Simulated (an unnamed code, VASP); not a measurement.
# TaSe2: VASP beside the unnamed code

Contents of INCAR:

```
SYSTEM = TaSe2
PREC     = Accurate       ! precision mode
ENCUT    = 400            ! plane-wave cutoff, eV
EDIFF    = 1E-6           ! SCF threshold, eV
ISMEAR   = 0              ! smearing method
SIGMA    = 0.02           ! smearing width, eV
LREAL    = .False.        ! projectors in reciprocal space
LASPH    = .True.         ! aspherical terms in the spheres
NELM     = 120            ! most SCF steps
ALGO     = Normal         ! electronic algorithm
ISIF     = 2              ! what is computed and relaxed
LWAVE    = .False.        ! write WAVECAR
LCHARG   = .False.        ! write CHGCAR
GGA      = PE             ! functional
NBANDS   = 18             ! bands
GGA_COMPAT= .False.      
NELMDL   = -8
```

File KPOINTS:

```
regular mesh
0
Gamma
  11 11 1
  0 0 0
```

POSCAR

```
TaSe2
1.0
    3.4718081248      0.0000000000      0.0000000000
   -1.7359040624      3.0066740331      0.0000000000
    0.0000000000      0.0000000000     18.3302755997
Ta Se
1 2
Direct
    0.6666666700      0.3333333300      0.5006266855
    0.3333333300      0.6666666700      0.4091591500
    0.3333333300      0.6666666700      0.5908408500
```

Input for the unnamed code:

```yaml
crystal:
  lattice:
    - [3.4718081248, 0.0, 0.0]
    - [-1.7359040624, 3.0066740331, 0.0]
    - [0.0, 0.0, 18.3302755997]
  atoms:
    - { symbol: Ta, position: [0.66666667, 0.33333333, 0.5006266855] }
    - { symbol: Se, position: [0.33333333, 0.66666667, 0.40915915] }
    - { symbol: Se, position: [0.33333333, 0.66666667, 0.59084085] }
hamiltonian:
  xc: pbe
  pseudopotentials:
    kind: all_electron
    lapw: { muffin_tin_radii: { Ta: 1.244, Se: 1.064 } }
kpoints:
  mp_grid: { grid: [11, 11, 1] }
scf:
  occupations: { method: gaussian, width: 0.02 }
  convergence: { dr2_threshold: 1.0e-09 }
output:
  eigenvalues: true
  forces: true
basis:
  ecutwfc: 400
```

Alike in both runs: task single point; functional PBE; k mesh 11 × 11 × 1; occupations gaussian, width 0.02 eV; no spin polarisation.

```csv
,VASP,unnamed code
version,VASP 6.6.1,unnamed code
potentials or method,"VASP PAW PBE potentials, release 64 (Ta_pv, Se), cutoff 400 eV","all-electron LAPW, scalar-relativistic"
```

|  | VASP | unnamed code | unnamed code less VASP |
| --- | --- | --- | --- |
| gap on the k mesh at the Fermi level (eV) | none | none | - |
| rms of the force components (eV/Å) | 0.120 | 0.112 | -0.0076 |

Atom by atom the forces differ by 0.012 eV/Å (rms over components). A gap of «none» marks a metal or a gap that the smearing closes. The unnamed code ran all-electron here, and VASP with PAW potentials.

Spin-orbit coupling is off throughout.

Time and hardware:

|  | VASP | unnamed code |
| --- | --- | --- |
| wall time | not given | 38 s |
| run on | 1 core | 4 threads |
| processor | Intel Xeon 8481C | Intel Xeon at 2.7 GHz |
| launch command | `mpirun -np 1 vasp_std > vasp.out` | `dft run input.yaml --threads 4 --pin off --max-ram 10240MiB --backend cpu --events-out ev --progress --plain --runs-dir out` |

Each run was timed once on a shared host, so it is rough. A time includes anything else that the run computed. The unnamed code was a development build.
